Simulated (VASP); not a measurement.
# YSe (Fm-3m) in VASP: a series of runs, part 3 of 3

VASP 6.6.1.

### Step 5. Single point, PBEsol (strain -0.015 along x and y, -0.030 along z, atoms carried along)

The input, INCAR:

```
SYSTEM = YSe
  PREC = Accurate
  ENCUT = 520
  EDIFF = 1E-6
  ISMEAR = 0
  SIGMA = 0.15
  LREAL = .FALSE.
  LASPH = .TRUE.
  NELM = 60
  ALGO = Normal
  ISIF = 2
  LWAVE = .FALSE.
  LCHARG = .FALSE.
  GGA = PS
  NBANDS = 16
```

The input, KPOINTS:

```
Automatic mesh
0
G
  14 14 14
  0 0 0
```

The input, POSCAR:

```
YSe
1.0
    0.0000000000      2.8318750000      2.7887500000
    2.8318750000      0.0000000000      2.7887500000
    2.8318750000      2.8318750000      0.0000000000
Y Se
1 1
Direct
    0.0000000000      0.0000000000      0.0000000000
    0.5000000000      0.5000000000      0.5000000000
```

Potentials or basis: VASP PAW PBE potentials, release 64 (Y_sv, Se).

The run is started by

```console
> cat potpaw_PBE.64/Y_sv/POTCAR potpaw_PBE.64/Se/POTCAR > POTCAR
> mpirun -np 1 vasp_std > vasp.out
```

OUTCAR:

```text
SYSTEM = YSe
   PREC = Accurate
   ENCUT = 520
   EDIFF = 1E-6
   ISMEAR = 0
   LREAL = .FALSE.
   LASPH = .TRUE.
   NELM = 60
   ISIF = 2
   GGA = PS

 ion  position               nearest neighbor table
   1  0.000  0.000  0.000-   2 2.79   2 2.79   2 2.83   2 2.83   2 2.83   2 2.83
   2  0.500  0.500  0.500-   1 2.79   1 2.79   1 2.83   1 2.83   1 2.83   1 2.83

  LATTYP: Found a body centered tetragonal cell.
 ALAT       =     4.0048760319
 C/A-ratio  =     1.3926773152

  Lattice vectors:

 A1 = (   0.0000000000,  -2.8318750000,  -2.7887500000)
 A2 = (   0.0000000000,   2.8318750000,  -2.7887500000)
 A3 = (   2.8318750000,   0.0000000000,   2.7887500000)

Analysis of symmetry for initial positions (statically):
=====================================================================
 Subroutine PRICEL returns:
 Original cell was already a primitive cell.

 Routine SETGRP: Setting up the symmetry group for a
 body centered tetragonal supercell.

 Subroutine GETGRP returns: Found 16 space group operations
 (whereof 16 operations were pure point group operations)
 out of a pool of 16 trial point group operations.

The static configuration has the point symmetry D_4h.

Analysis of symmetry for dynamics (positions and initial velocities):
=====================================================================
 Subroutine PRICEL returns:
 Original cell was already a primitive cell.

 Routine SETGRP: Setting up the symmetry group for a
 body centered tetragonal supercell.

 Subroutine GETGRP returns: Found 16 space group operations
 (whereof 16 operations were pure point group operations)
 out of a pool of 16 trial point group operations.

The dynamic configuration has the point symmetry D_4h.

 Subroutine INISYM returns: Found 16 space group operations
 (whereof 16 operations are pure point group operations),
 and found     1 'primitive' translations

----------------------------------------------------------------------------------------

                                     Primitive cell

  volume of cell :      44.7289

  direct lattice vectors                    reciprocal lattice vectors
     0.000000000  2.831875000  2.788750000    -0.176561465  0.176561465  0.179291797
     2.831875000  0.000000000  2.788750000     0.176561465 -0.176561465  0.179291797
     2.831875000  2.831875000  0.000000000     0.176561465  0.176561465 -0.179291797

  length of vectors
     3.974499035  3.974499035  4.004876032     0.307397870  0.307397870  0.307397870

  position of ions in fractional coordinates (direct lattice)
     0.000000000  0.000000000  0.000000000
     0.500000000  0.500000000  0.500000000

  ion indices of the primitive-cell ions
   primitive index   ion index
                 1           1
                 2           2

----------------------------------------------------------------------------------------

 KPOINTS: Automatic mesh

Automatic generation of k-mesh.
 Grid dimensions read from file:
 generate k-points for:   14   14   14

 Generating k-lattice:

  Cartesian coordinates                     Fractional coordinates (reciprocal lattice)
    -0.012611533  0.012611533  0.012806557     0.071428571  0.000000000  0.000000000
     0.012611533 -0.012611533  0.012806557     0.000000000  0.071428571  0.000000000
     0.012611533  0.012611533 -0.012806557    -0.000000000 -0.000000000  0.071428571

  Length of vectors
     0.021956991  0.021956991  0.021956991

  Shift w.r.t. Gamma in fractional coordinates (k-lattice)
     0.000000000  0.000000000  0.000000000

 Subroutine IBZKPT returns following result:
 ===========================================

 Found    244 irreducible k-points:

 Following reciprocal coordinates:
            Coordinates               Weight
  0.000000  0.000000  0.000000      1.000000
  0.071429  0.000000  0.000000      8.000000
  0.142857 -0.000000  0.000000      8.000000
  0.214286  0.000000  0.000000      8.000000
  0.285714  0.000000  0.000000      8.000000
  0.357143  0.000000  0.000000      8.000000
[... 16 lines left out ...]
  0.214286  0.142857  0.000000      8.000000
  0.285714  0.142857  0.000000      8.000000
 [... further k-points ...]
   k-points           NKPTS =    244   k-points in BZ     NKDIM =    244   number of bands    NBANDS=     16
   number of dos      NEDOS =    301   number of ions     NIONS =      2
   total plane-waves  NPLWV =  27000
   dimension x,y,z NGX =    30 NGY =   30 NGZ =   30
   dimension x,y,z NGXF=    60 NGYF=   60 NGZF=   60
   ions per type =               1   1
   NGX,Y,Z   is equivalent  to a cutoff of  12.55, 12.55, 12.45 a.u.
   NGXF,Y,Z  is equivalent  to a cutoff of  25.10, 25.10, 24.91 a.u.
 SYSTEM =  YSe
   PREC   = accura    normal or accurate (medium, high low for compatibility)
   ISTART =      0    job   : 0-new  1-cont  2-samecut
   ICHARG =      2    charge: 1-file 2-atom 10-const
   ISPIN  =      1    spin polarized calculation?
   LNONCOLLINEAR =      F non collinear calculations
   LSORBIT =      F    spin-orbit coupling
   LASPH  =      T    aspherical Exc in radial PAW
   ENCUT  =  520.0 eV  38.22 Ry    6.18 a.u.   7.39  7.39  7.45*2*pi/ulx,y,z
   NELM   =     60;   NELMIN=  2; NELMDL= -5     # of ELM steps
   EDIFF  = 0.1E-05   stopping-criterion for ELM
   LREAL  =      F    real-space projection
   EDIFFG = 0.1E-04   stopping-criterion for IOM
   NSW    =      0    number of steps for IOM
   IBRION =     -1    ionic relax: 0-MD 1-quasi-New 2-CG
   NFREE  =      0    steps in history (QN), initial steepest desc. (CG)
   ISIF   =      2    stress and relaxation
   ISYM   =      2    0-nonsym 1-usesym 2-fastsym
   POTIM  = 0.5000    time-step for ionic-motion
   TEBEG  =    0.0;   TEEND  =   0.0 temperature during run
   PSTRESS=    0.0 pullay stress
   NELECT =      17.0000    total number of electrons
   NUPDOWN=      -1.0000    fix difference up-down
   EMIN   =  10.00;   EMAX   =-10.00  energy-range for DOS
   EFERMI =   0.00;   METHOD = LEGACY
   ISMEAR =     0;   SIGMA  =   0.15  broadening in eV -4-tet -1-fermi 0-gaus
   EFERMI_NEDOS =   21; number of points for ismear=-14 and -15
   IALGO  =     38    algorithm
   IMIX   =      4    mixing-type and parameters
     AMIX     =   0.40;   BMIX     =  1.00
     AMIX_MAG =   1.60;   BMIX_MAG =  1.00
  volume/ion in A,a.u.               =      22.36       150.92
  Fermi-wavevector in a.u.,A,eV,Ry     =   1.185847  2.240925 19.132954  1.406232
  Thomas-Fermi vector in A             =   2.322032
   LORBIT       =      0    0 simple, 1 ext, 2 COOP (PROOUT), +10 PAW based schemes
   GGA     = PS    functional components
   LHFCALC =     F    Hartree Fock is set to
   AEXX    =    0.0000 exact exchange contribution
   IVDW    =     0    specifies the selected vdW correction
   LEPSILON=     F    determine dielectric tensor
   LRPA    =     F    only Hartree local field effects (RPA)
 non-spin polarized calculation
 Gauss-broadening in eV      SIGMA  =   0.15
  energy-cutoff  :      520.00
  volume of cell :       44.73
 maximum number of plane-waves:      1235
 NGX is ok and might be reduce to    30
   NGX = 15   NGY = 15   NGZ = 15

 number of electron      17.0000000 magnetization

 Free energy of the ion-electron system (eV)
  ---------------------------------------------------
  ext. energy  EPLUGINS =         0.00000000
  ---------------------------------------------------
  free energy    TOTEN  =       -14.37378700 eV

  energy without entropy =      -14.36181764  energy(sigma->0) =      -14.36780232

 E-fermi :   6.2536     XC(G=0): -10.5919

 val. band max:        6.2393277298   @ k =  -0.1429   0.0714   0.2143
 cond. band min:       6.2541959477   @ k =   0.2857   0.0714   0.0000
 fundamental gap:      0.0148682179
 Fermi energy:         6.2536112526

 k-point     1 :       0.0000    0.0000    0.0000
  band No.  band energies     occupation
      1     -37.1091      2.00000
      2     -17.1133      2.00000
      3     -17.1074      2.00000
      4     -17.1074      2.00000
      5      -9.0643      2.00000
      6       3.2929      2.00000
[... 8 lines left out ...]
     15      12.4397      0.00000
     16      18.7037      0.00000
[... 419 lines left out ...]
 k-point    24 :       0.2857    0.1429    0.0000
  band No.  band energies     occupation
      1     -37.0959      2.00000
      2     -17.2949      2.00000
      3     -17.1446      2.00000
      4     -17.1367      2.00000
      5      -8.4402      2.00000
      6       0.5940      2.00000
[... 8 lines left out ...]
     15      14.1698      0.00000
     16      15.0562      0.00000

 [... further k-points ...]

------------------------ aborting loop because EDIFF is reached ----------------------------------------

  FORCE on cell =-STRESS in cart. coord.  units (eV):
  Direction    XX          YY          ZZ          XY          YZ          ZX
  --------------------------------------------------------------------------------------
  -------------------------------------------------------------------------------------
  Total        0.4704117      0.4704117      1.4710247      0.0000000      0.0000000     -0.0000000
  in kB       16.8500423     16.8500423     52.6917730      0.0000000      0.0000000     -0.0000000
  external PRESSURE =      28.7972859 kB  Pullay stress =       0.0000000 kB

 VOLUME and BASIS-vectors are now :
 -----------------------------------------------------------------------------
  energy-cutoff  :      520.00
  volume of cell :       44.73
      direct lattice vectors                 reciprocal lattice vectors
     0.000000000  2.831875000  2.788750000    -0.176561465  0.176561465  0.179291797
     2.831875000  0.000000000  2.788750000     0.176561465 -0.176561465  0.179291797
     2.831875000  2.831875000  0.000000000     0.176561465  0.176561465 -0.179291797

 POSITION                                       TOTAL-FORCE (eV/Angst)
 -----------------------------------------------------------------------------------
      0.00000      0.00000      0.00000         0.000000      0.000000      0.000000
      2.83188      2.83188      2.78875        -0.000000     -0.000000     -0.000000
 -----------------------------------------------------------------------------------
    total drift:                               -0.000000      0.000000      0.000000

  FREE ENERGIE OF THE ION-ELECTRON SYSTEM (eV)
  ---------------------------------------------------
  free  energy   TOTEN  =       -14.3737870021 eV

  energy  without entropy=      -14.3618176427  energy(sigma->0) =      -14.36780232
```

Run time: 2.5 min. Hardware: 1 thread of Intel Xeon Platinum 8488C (Sapphire Rapids), shared host; peak memory 0.34 GiB.

What came out:

```yaml
Free_energy: -14.3738 eV
Pressure: 2.9 GPa
Band_gap_on_the_k_mesh: none (metal or under the smearing width)
```

Levels at points of the mesh, in eV from the Fermi level:
```csv
k point,band 7,band 8,band 9,band 10,band 11,band 12
"(0.00, 0.00, 0.00)",-2.96,-2.91,-0.29,-0.29,-0.16,0.56
"(0.50, 0.00, 0.00)",-4.98,-4.98,1.80,2.43,2.49,2.58
"(0.50, 0.50, 0.00)",-3.89,-3.89,-2.31,1.82,2.73,3.41
"(0.50, 0.00, 0.50)",-3.82,-3.81,-2.31,1.76,2.78,3.37
```

Caveat: the PAW data sets were made with another functional, which shifts forces and pressure a little.

### Step 6. Single point, PBEsol (strain -0.030 along x and y, +0.015 along z, atoms carried along)

The input, INCAR:

```
SYSTEM = YSe
ALGO     = Normal         ! electronic algorithm
EDIFF    = 1E-7           ! SCF threshold, eV
ENCUT    = 520            ! plane-wave cutoff, eV
GGA      = PS             ! functional
ISIF     = 2              ! what is computed and relaxed
ISMEAR   = 0              ! smearing method
LASPH    = .True.         ! aspherical terms in the spheres
LCHARG   = .True.         ! write CHGCAR
LELF     = .True.         ! ELF
LREAL    = .False.        ! projectors in reciprocal space
LVHAR    = .True.       
LWAVE    = .False.        ! write WAVECAR
NBANDS   = 16             ! bands
NELM     = 80             ! most SCF steps
PREC     = Accurate       ! precision mode
SIGMA    = 0.15           ! smearing width, eV
```

The input, KPOINTS:

```
k-points
0
Gamma
  14 14 14
  0 0 0
```

The input, POSCAR:

```
YSe
1.0
    0.0000000000      2.7887500000      2.9181250000
    2.7887500000      0.0000000000      2.9181250000
    2.7887500000      2.7887500000      0.0000000000
Y Se
1 1
Direct
    0.0000000000      0.0000000000      0.0000000000
    0.5000000000      0.5000000000      0.5000000000
```

Potentials or basis: VASP PAW PBE potentials, release 64 (Y_sv, Se).

The run is started by

```console
> cat potpaw_PBE.64/Y_sv/POTCAR potpaw_PBE.64/Se/POTCAR > POTCAR
> mpirun -np 1 vasp_std > vasp.out
```

It took 2 min on 1 thread of Intel Xeon Platinum 8488C (Sapphire Rapids), shared host; peak memory 0.34 GiB.

It converged, with:

```yaml
Free_energy: -14.3479 eV
Pressure: 1.9 GPa
Band_gap_on_the_k_mesh: none (metal or under the smearing width)
```

Stress tensor (GPa, compression positive):
```
 4.92  0.00  0.00
 0.00  4.92  0.00
 0.00  0.00 -4.12
```

Levels at points of the mesh, in eV from the Fermi level:
| k point | band 6 | band 7 | band 8 | band 9 | band 10 | band 11 | band 12 | band 13 |
| --- | --- | --- | --- | --- | --- | --- | --- | --- |
| (0.00, 0.00, 0.00) | -3.04 | -2.92 | -2.92 | -0.51 | -0.11 | -0.11 | 0.20 | 0.70 |
| (0.50, 0.00, 0.00) | -7.00 | -4.96 | -4.96 | 1.75 | 2.34 | 2.46 | 2.57 | 5.50 |
| (0.50, 0.50, 0.00) | -5.64 | -3.72 | -3.72 | -2.27 | 1.66 | 2.75 | 3.35 | 3.35 |
| (0.50, 0.00, 0.50) | -5.39 | -3.92 | -3.90 | -2.27 | 1.72 | 2.71 | 3.15 | 3.49 |

Caveat: the PAW data sets were made with another functional, which shifts forces and pressure a little.

### Step 7. Summary

| cell | gap on the mesh (eV) | pressure (GPa) |
| --- | --- | --- |
| strain +0.030 along x and y, +0.030 along z, atoms carried along | none | -7.9 |
| strain -0.030 along x and y, -0.015 along z, atoms carried along | none | 4.5 |
| strain -0.030 along x and y, +0.000 along z, atoms carried along | none | 3.1 |
| strain -0.015 along x and y, -0.030 along z, atoms carried along | none | 2.9 |
| strain -0.030 along x and y, +0.015 along z, atoms carried along | none | 1.9 |

Alike in all rows: task single point; level PBEsol; potentials or basis VASP PAW PBE potentials, release 64 (Y_sv, Se); no spin polarisation; k mesh 14 × 14 × 14; cutoff (eV) 520; smearing gaussian 0.15 eV.

Caveats: the PAW data sets were made with another functional, which shifts forces and pressure a little.

Total energies depend on the potentials used, so only differences within one code and one set of settings carry meaning.
